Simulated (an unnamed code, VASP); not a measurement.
**Cross-check of SiC20 (annealed particle of C with 5 % Si on C sites) between VASP and the unnamed code**

One calculation is typed for both programs; each brings its own data sets. How far apart do they land? The cell is taken from a series of runs on this material, whose earlier steps may have relaxed, scaled, displaced or heated it; both programs get it as it stands.

Method: plane waves, with VASP 6.6.1 beside it; revPBE, in the unnamed code.

### 1. The structure

The cell holds 147 atoms: 140 C and 7 Si. Cell: a = 21.698 Å, b = 21.767 Å, c = 22.031 Å, α = 90.0°, β = 90.0°, γ = 90.0°. It derives from C (diamond C). As first built, before any earlier steps moved the atoms or strained the cell (in the runner's words): 1 sphere(s) of radius 5.87 A cut from diamond C (a = 3.566 A), 5 % of C replaced at random by Si, in vacuum; annealed 20 ps at 3470 K with the Tersoff potential (Tersoff, Phys. Rev. B 39, 5566 (1989)), cooled to 300 K. . Vacuum lies along a, b and c.

### 2. VASP: single point, revPBE

With cell and atoms fixed, the geometry can't cause a difference; cores, projectors, grids and the points listed under the comparison can.

Lines of VASP's logs that name or quote its potential files are left out.

The input, INCAR:

```
SYSTEM = SiC20
PREC = Accurate
ENCUT = 520
EDIFF = 1E-06
NELM = 120
ISMEAR = 0
SIGMA = 0.025
LREAL = Auto
ALGO = Normal
GGA = RE
NBANDS = 396
LORBIT = 11
LWAVE = .FALSE.
LCHARG = .FALSE.
ISIF = 2
LASPH = .TRUE.
GGA_COMPAT = .FALSE.
```

The input, POSCAR:

```
SiC20
1.0
   21.6982200000      0.0000000000      0.0000000000
    0.0000000000     21.7666500000      0.0000000000
    0.0000000000      0.0000000000     22.0308300000
C Si
140 7
Direct
    0.2578600000      0.5252400000      0.4132500000
    0.2973200000      0.3926500000      0.5133000000
    0.3086700000      0.4540700000      0.6106900000
    0.3459100000      0.3404500000      0.6034200000
    0.2328800000      0.4904600000      0.5230200000
    0.2498500000      0.5388000000      0.4795400000
    0.2521200000      0.6036800000      0.4977500000
    0.3556800000      0.5601200000      0.5902400000
    0.3285400000      0.6204700000      0.5787400000
    0.2785200000      0.4454700000      0.5504600000
    0.4332000000      0.5001400000      0.5412100000
    0.3072800000      0.6357600000      0.5177400000
    0.3541100000      0.6630600000      0.4708700000
    0.4055600000      0.2740000000      0.4187900000
    0.3273600000      0.3393900000      0.5397700000
    0.4784300000      0.2291000000      0.4911900000
    0.2810400000      0.3898600000      0.4482100000
    0.3164700000      0.4179400000      0.3993200000
    0.3102200000      0.4853500000      0.3856600000
    0.3576300000      0.5166000000      0.3453900000
    0.4233600000      0.5005500000      0.4773200000
    0.3944800000      0.5542200000      0.4496400000
    0.3635800000      0.3803800000      0.3600000000
    0.3981400000      0.4129900000      0.3117900000
    0.2529200000      0.5876800000      0.3847700000
    0.3104500000      0.6188200000      0.3685900000
    0.3351000000      0.6729800000      0.4021700000
    0.3812700000      0.7101100000      0.3636800000
    0.3548500000      0.5819000000      0.3368900000
    0.4068100000      0.6115500000      0.3041700000
[... 111 atom lines left out ...]
    0.3901100000      0.7346600000      0.5841900000
    0.4710600000      0.3768800000      0.4597100000
    0.5680600000      0.7497100000      0.3733300000
    0.5437700000      0.5990800000      0.2780900000
    0.6246100000      0.3042100000      0.5937000000
    0.7507000000      0.4744200000      0.5758200000
```

The input, KPOINTS:

```
Automatic mesh
0
Gamma
1 1 1
0 0 0
```

PAW data sets: C and Si (PBE family, release 64).

Run with:

```
$ export OMP_NUM_THREADS=3
$ mpirun -np 1 vasp_gam
```

Numbers of over 12 decimals in the logs are rounded to 6 here.

Log:

```text
[banner, memory and clock lines left out]
running    1 mpi-ranks, on    1 nodes
[...]
Offloading initialized ...    1 GPUs detected
[...]
|                                                                             |
|               ----> ADVICE to this user running VASP <----                  |
|                                                                             |
|     You enforced a specific xc type in the INCAR file but a different       |
|     [... a line on the potential file left out ...]
|     I HOPE YOU KNOW WHAT YOU ARE DOING!                                     |
|                                                                             |

 LDA part: xc-table for (Slater+PW92), standard interpolation
 POSCAR, INCAR and KPOINTS ok, starting setup
[...]
entering main loop
       N       E                     dE             d eps       ncg     rms          rms(c)
DAV:   1     0.633227981027E+04    0.63323E+04   -0.21357E+05   896   0.111E+03
DAV:   2     0.355319907034E+03   -0.59770E+04   -0.56144E+04  1264   0.234E+02
DAV:   3    -0.109871418952E+04   -0.14540E+04   -0.14319E+04  1008   0.127E+02
DAV:   4    -0.118584600517E+04   -0.87132E+02   -0.84650E+02   960   0.397E+01
[...]
DAV:  43    -0.112320121029E+04   -0.18845E-05   -0.84182E-08   544   0.202E-04    0.823E-05
DAV:  44    -0.112320121160E+04   -0.13096E-05   -0.57164E-08   552   0.157E-04    0.491E-05
DAV:  45    -0.112320121243E+04   -0.83182E-06   -0.38637E-08   536   0.130E-04
   1 F= -.11232012E+04 E0= -.11231868E+04  d E =-.287890E-01
```

Hardware: 1 × NVIDIA H100 80GB HBM3 (shared with other runs) with 1 MPI rank × 3 threads of AMD EPYC 7R13 (Zen 3), shared host.

Parts of OUTCAR (step 2):

```text
  FREE ENERGIE OF THE ION-ELECTRON SYSTEM (eV)
  ---------------------------------------------------
  free  energy   TOTEN  =     -1123.2012124296 eV

  energy  without entropy=    -1123.1724234208  energy(sigma->0) =    -1123.18681793
```

### 3. The unnamed code: single point, revPBE

The unnamed code runs on its default PAW (the set named soft_2) files.

The same cell, functional, mesh and smearing now go to the unnamed code, which takes its cutoff from its data sets.

The input, input.yaml:

```yaml
crystal:
  lattice:
    - [21.69822, 0.0, 0.0]
    - [0.0, 21.76665, 0.0]
    - [0.0, 0.0, 22.03083]
  atoms:
    - { symbol: C, position: [0.25786, 0.52524, 0.41325] }
    - { symbol: C, position: [0.29732, 0.39265, 0.5133] }
    - { symbol: C, position: [0.30867, 0.45407, 0.61069] }
    - { symbol: C, position: [0.34591, 0.34045, 0.60342] }
    - { symbol: C, position: [0.23288, 0.49046, 0.52302] }
    - { symbol: C, position: [0.24985, 0.5388, 0.47954] }
    - { symbol: C, position: [0.25212, 0.60368, 0.49775] }
    - { symbol: C, position: [0.35568, 0.56012, 0.59024] }
    - { symbol: C, position: [0.32854, 0.62047, 0.57874] }
    - { symbol: C, position: [0.27852, 0.44547, 0.55046] }
    - { symbol: C, position: [0.4332, 0.50014, 0.54121] }
    - { symbol: C, position: [0.30728, 0.63576, 0.51774] }
    - { symbol: C, position: [0.35411, 0.66306, 0.47087] }
    - { symbol: C, position: [0.40556, 0.274, 0.41879] }
    - { symbol: C, position: [0.32736, 0.33939, 0.53977] }
    - { symbol: Si, position: [0.3596, 0.28138, 0.49014] }
    - { symbol: C, position: [0.47843, 0.2291, 0.49119] }
    - { symbol: C, position: [0.28104, 0.38986, 0.44821] }
    - { symbol: C, position: [0.31647, 0.41794, 0.39932] }
    - { symbol: C, position: [0.31022, 0.48535, 0.38566] }
    - { symbol: C, position: [0.35763, 0.5166, 0.34539] }
    - { symbol: C, position: [0.42336, 0.50055, 0.47732] }
    - { symbol: C, position: [0.39448, 0.55422, 0.44964] }
    - { symbol: C, position: [0.36358, 0.38038, 0.36] }
    - { symbol: C, position: [0.39814, 0.41299, 0.31179] }
    - { symbol: C, position: [0.25292, 0.58768, 0.38477] }
    - { symbol: C, position: [0.31045, 0.61882, 0.36859] }
    - { symbol: C, position: [0.3351, 0.67298, 0.40217] }
    - { symbol: C, position: [0.38127, 0.71011, 0.36368] }
    - { symbol: C, position: [0.35485, 0.5819, 0.33689] }
[... 111 atom lines left out ...]
    - { symbol: C, position: [0.70372, 0.35563, 0.49482] }
    - { symbol: C, position: [0.73019, 0.40865, 0.46496] }
    - { symbol: C, position: [0.6879, 0.43189, 0.4147] }
    - { symbol: C, position: [0.76939, 0.45004, 0.50031] }
    - { symbol: C, position: [0.63668, 0.60825, 0.44583] }
    - { symbol: C, position: [0.59808, 0.57996, 0.3951] }
kpoints:
  mp_grid: { grid: [1, 1, 1] }
hamiltonian:
  xc: revpbe
scf:
  occupations: { method: gaussian, width: 0.025 }
output:
  forces: true
```

Run with:

```
$ dft run input.yaml --threads 8 --pin off --max-ram 15872MiB --backend cpu --events-out ev --progress --plain --runs-dir out
```

Log:

```text
Engine: dft, aarch64-unknown-linux-gnu
Pseudopotentials: kind: paw
Pseudopotential: C, paw, valence charge 4, recommended cutoff 420 eV (normal), C.paw
Pseudopotential: Si, paw, valence charge 4, recommended cutoff 420 eV (normal), Si.paw
Functional definition: revPBE
  parameter kappa = 1.245
  parameter beta = 0.066725
  exchange = pbe_x(kappa = kappa, mu = beta*pi^2/3)
  correlation = pbe_c(beta = beta)
Crystal: 147 atoms, lattice volume = 10405.107 Å³
Basis set: ecut = 420 eV, 203389 PW (Γ), exchange–correlation on 300×300×300 points (8 copies of the dense FFT grid, shifted against one another)
Bands: 441, of which v1, the nominal top of the filled ones, is band 294 counted from 1 (293 counted from 0)
Symmetry: 1 space group operations
Space group: P1 (ITA 1), of the structure as read, at distance tolerance 2.2e-4 Å
k-points: 1
Non-local potential: C, projectors of the file, l = 0: 2, l = 1: 2, l = 2: 1
Non-local potential: Si, projectors of the file, l = 0: 2, l = 1: 2, l = 2: 2
PAW form: soft (Blöchl's): semilocal exchange-correlation on the pseudo side does not see the compensation charge
PAW frozen core: C, regenerated for the run's functional, and the local potential with it (the file was generated under x = pbe(κ = 0.804, μ = 0.219515), c = pbe(β = 0.066725))
PAW frozen core: Si, regenerated for the run's functional, and the local potential with it (the file was generated under x = pbe(κ = 0.804, μ = 0.219515), c = pbe(β = 0.066725))
PAW one-centre angular grid: C, 110 points (default); XC on 64 Gauss nodes
PAW one-centre angular grid: Si, 110 points (default); XC on 64 Gauss nodes
Initial density: superposition of atomic densities (neutral atoms: chi_scale 0, normalization atom), corrected by the library's trained network
Initial wavefunctions: pseudopotential atomic-orbital guess
Functional: x = revpbe(κ = 1.245, μ = 0.219515), c = pbe(β = 0.066725)
SCF iter   1: F=—  HF=-39576.442767 eV  |F-HF|=—  |Δ(HF+E_count)|=         —  Δρ=7.99e-3  dr2=1.97e1  ethr=1.77e-3  ⟨swp⟩=7.0  Hψ=2179  notcnv=0  defer=114
preconditioner: auto → LDOS  [insulator: Δε(μ)=0.026 eV  Ē_g=12.400 eV  σ=0.025 eV  W_gap=0.54  n_scr=846 (ndim 8)  ℏωp=8.8 eV  f_vac=0.824  D(μ)=82.61/eV (n_scr^D=304)  ε∞_Penn≈1.5  β→1.0]
SCF iter   2: F=—  HF=-39575.539554 eV  |F-HF|=—  |Δ(HF+E_count)|=   9.03e-1  Δρ=4.85e-3  dr2=5.53e0  ethr=1.77e-3  ⟨swp⟩=3.0  Hψ=755  notcnv=0  defer=133
SCF iter   3: F=—  HF=-39575.279428 eV  |F-HF|=—  |Δ(HF+E_count)|=   2.60e-1  Δρ=1.75e-3  dr2=8.43e-1  ethr=9.40e-4  ⟨swp⟩=2.0  Hψ=359  notcnv=0  defer=133
SCF iter   4: F=—  HF=-39575.298389 eV  |F-HF|=—  |Δ(HF+E_count)|=   1.90e-2  Δρ=1.68e-3  dr2=7.07e-1  ethr=1.43e-4  ⟨swp⟩=2.0  Hψ=334  notcnv=0  defer=133
SCF iter   5: F=—  HF=-39575.286892 eV  |F-HF|=—  |Δ(HF+E_count)|=   1.15e-2  Δρ=8.36e-4  dr2=1.82e-1  ethr=1.20e-4  ⟨swp⟩=2.0  Hψ=318  notcnv=0  defer=133
SCF iter   6: F=—  HF=-39575.287093 eV  |F-HF|=—  |Δ(HF+E_count)|=   2.01e-4  Δρ=6.04e-4  dr2=1.02e-1  ethr=3.10e-5  ⟨swp⟩=2.0  Hψ=309  notcnv=0  defer=133
SCF iter   7: F=—  HF=-39575.286774 eV  |F-HF|=—  |Δ(HF+E_count)|=   3.19e-4  Δρ=3.79e-4  dr2=3.41e-2  ethr=1.73e-5  ⟨swp⟩=1.0  Hψ=308  notcnv=0  defer=133
SCF iter   8: F=—  HF=-39575.287264 eV  |F-HF|=—  |Δ(HF+E_count)|=   4.90e-4  Δρ=1.89e-4  dr2=7.65e-3  ethr=5.79e-6  ⟨swp⟩=2.0  Hψ=318  notcnv=0  defer=133
SCF iter   9: F=—  HF=-39575.287483 eV  |F-HF|=—  |Δ(HF+E_count)|=   2.19e-4  Δρ=1.07e-4  dr2=2.72e-3  ethr=1.30e-6  ⟨swp⟩=2.0  Hψ=545  notcnv=0  defer=133
SCF iter  10: F=—  HF=-39575.287691 eV  |F-HF|=—  |Δ(HF+E_count)|=   2.08e-4  Δρ=5.76e-5  dr2=7.34e-4  ethr=4.62e-7  ⟨swp⟩=2.0  Hψ=312  notcnv=0  defer=133
SCF iter  11: F=—  HF=-39575.287881 eV  |F-HF|=—  |Δ(HF+E_count)|=   1.90e-4  Δρ=2.27e-5  dr2=9.23e-5  ethr=1.25e-7  ⟨swp⟩=2.0  Hψ=592  notcnv=0  defer=133
SCF iter  12: F=—  HF=-39575.287574 eV  |F-HF|=—  |Δ(HF+E_count)|=   3.07e-4  Δρ=1.26e-5  dr2=3.32e-5  ethr=1.57e-8  ⟨swp⟩=2.0  Hψ=448  notcnv=0  defer=133
SCF iter  13: F=—  HF=-39575.287599 eV  |F-HF|=—  |Δ(HF+E_count)|=   2.49e-5  Δρ=6.92e-6  dr2=1.00e-5  ethr=5.65e-9  ⟨swp⟩=2.0  Hψ=346  notcnv=0  defer=133
SCF iter  14: F=—  HF=-39575.287607 eV  |F-HF|=—  |Δ(HF+E_count)|=   8.66e-6  Δρ=4.28e-6  dr2=3.30e-6  ethr=1.70e-9  ⟨swp⟩=2.0  Hψ=345  notcnv=0  defer=133
SCF iter  15: F=—  HF=-39575.287611 eV  |F-HF|=—  |Δ(HF+E_count)|=   3.84e-6  Δρ=2.70e-6  dr2=1.37e-6  ethr=5.61e-10  ⟨swp⟩=2.0  Hψ=417  notcnv=0  defer=133
SCF iter  16: F=—  HF=-39575.287613 eV  |F-HF|=—  |Δ(HF+E_count)|=   2.02e-6  Δρ=1.55e-6  dr2=4.12e-7  ethr=2.34e-10  ⟨swp⟩=2.0  Hψ=309  notcnv=0  defer=133
SCF iter  17: F=—  HF=-39575.287614 eV  |F-HF|=—  |Δ(HF+E_count)|=   1.27e-6  Δρ=8.47e-7  dr2=1.20e-7  ethr=7.01e-11  ⟨swp⟩=2.0  Hψ=375  notcnv=0  defer=133
[...]
SCF converged after 18 iterations
Free energy (F): -39575.287616 eV
Harris-Foulkes:  -39575.287615 eV  (|F-HF|=4.19e-7)
Internal energy: -39575.258946 eV  (E = F + TS)
E sigma→0 (E₀):  -39575.273281 eV
Entropy (-TS):   -0.028669 eV (-0.195 meV/atom)
Fermi energy:    -3.523736 eV
--- Per-component energies (eV) ---
  E_band       = -6830.567097
  E_kinetic    = 12528.733172
  E_local      = -337314.408164  (includes V_loc(G=0)·N_el)
  E_nonlocal   = 3868.410812
  E_hartree    = 161702.054222
  E_xc         = -6980.396818
  E_vxc        = -8468.635790  (∫ρ·V_xc dr)
  E_paw        = -17568.618560  (= ΣΔE_a)
  E_vpaw       = -848.776617  (= ΣTr[D̂ρ^β])
  E_aug_tail   = 0.000937  (compensation charges beyond the density's cutoff)
  E_ewald      = 144190.731659
  E_core_change = -1.766207  (= ΣΔE_core)
  E_smearing   = -0.028669  (= −TS)
  E_closure    = -0.000000  (closes the sum)
  Σ components = -39575.287616   (vs F -39575.287616, Δ=0.00e0)
--- Forces (eV/Å), atoms counted from 1 ---
  atom   1  C      2.87620132     1.94004118    -0.98049804
  atom   2  C     -1.72429674    -0.15164465     0.70825535
  atom   3  C      0.84137784     0.45253918     1.52122039
  atom   4  C      1.07395703     2.15306856     0.32742258
  atom   5  C      3.52556706    -0.35091427    -0.75955255
  atom   6  C     -2.35726909    -1.82209834     0.80838958
  atom   7  C      2.67921378    -0.14593244    -2.01015976
  atom   8  C     -1.68831121     1.70765670    -0.01858979
  atom   9  C      0.91773247     1.14278224     0.48242685
  atom  10  C     -0.02235036     0.06998048    -0.86726518
  atom  11  C      0.26877507    -3.63912936     1.32492690
  atom  12  C     -1.45965392    -1.63974990    -1.86540669
  atom  13  C     -1.46844505     2.63205332    -0.07876200
  atom  14  C     -0.22971708     2.11249564    -2.14820293
  atom  15  C     -0.25036994     1.19515927     1.49263875
  atom  16  Si     1.18141297    -0.91202845    -0.02291791
  atom  17  C     -0.00746409     1.30559574     0.96627924
  atom  18  C      1.79603830     1.46738742     0.12489642
  atom  19  C      0.53223995    -0.86004032    -0.57686498
  atom  20  C     -0.58938173    -0.22757839    -0.23654558
  atom  21  C     -2.12471877    -1.44427591    -0.75126950
  atom  22  C     -0.44411594     3.77956761    -2.34047539
  atom  23  C      2.61192506     0.76775526     2.92086356
  atom  24  C      0.35766938     0.33316990    -0.07921019
[...]
atom 140  C     -1.30345325    -3.22393368     4.61610646
  atom 141  C      0.33703285    -0.74830139     1.82174782
  atom 142  C     -2.22503299    -1.37023493     1.72790768
  atom 143  C      0.97710647     2.56310162     2.11527758
  atom 144  C      1.84087309    -3.44733297    -1.20624141
  atom 145  C     -1.71850438    -0.81086834    -2.51172174
  atom 146  C      1.76225524     2.82276660     1.76372662
  atom 147  C      2.29398940    -1.68544705     1.01827935
  max |Σ_I F_I| component: 8.36e-5 eV/Å
```

Wall time 69 s (8 threads of Arm Neoverse V2, shared host); peak memory 11 GiB.

### 4. Comparison

Known differences besides the potentials themselves: the cutoff is 420 eV in the unnamed code and 520 eV in VASP (PREC = Accurate, projectors in real space); the unnamed code makes its cores anew for this functional, VASP keeps those of its PBE data sets. Total energies have different zeros and are not compared.

Forces on 9 of the 147 atoms, those with the largest forces and the largest differences (eV/Å; atoms numbered as in POSCAR):

```
atom         unnamed x, y, z            VASP x, y, z
 C21   -0.444, 3.780, -2.340   -0.467, 3.772, -2.339
 C52  -4.726, -1.766, -1.376  -4.743, -1.773, -1.381
 C66   -3.129, 3.389, -0.210   -3.094, 3.360, -0.156
C102    -0.787, 1.574, 1.765    -0.746, 1.530, 1.733
C103  -1.907, -3.952, -0.200  -1.892, -3.904, -0.194
C117   -0.408, 1.163, -6.993   -0.384, 1.194, -6.967
C131    0.634, -0.942, 2.156    0.618, -0.911, 2.107
C132    1.468, 5.056, -0.668    1.446, 5.040, -0.721
C133   -1.303, -3.224, 4.616   -1.287, -3.192, 4.601
```

The forces differ by 18 meV/Å r.m.s., which is 1.2 % of the r.m.s. force of 1.511 eV/Å (both taken over all components). Where the cell holds vacuum, a pressure given here is an average over it and none of the material.

### 5. What came out

```yaml
r_m_s_force_difference_single_point_revpbe: 1.2 % of the r.m.s. force
```

In words: The r.m.s. force difference is 1.2 % of the r.m.s. force (single point, revPBE), within the 3 % picked in this series as the mark of a large difference. Such differences can come from data sets, numerical settings and the points named under the comparisons, not from the functional's error against experiment.

[Lines on the potential files, build, host, timing and source positions are cut from VASP's logs without a mark.]

[Logs are printed without paths, hosts, clocks, repeated set-up lines and the standing remarks that a program may print on its own settings, such as how far it seeks lower states.]

[Hosts, paths, dates, database ids (printed as entryN), source tags and the programs' standing remarks are cut or masked in the printed files.]

[VASP runs that did not converge can be left out without a line of their own.]
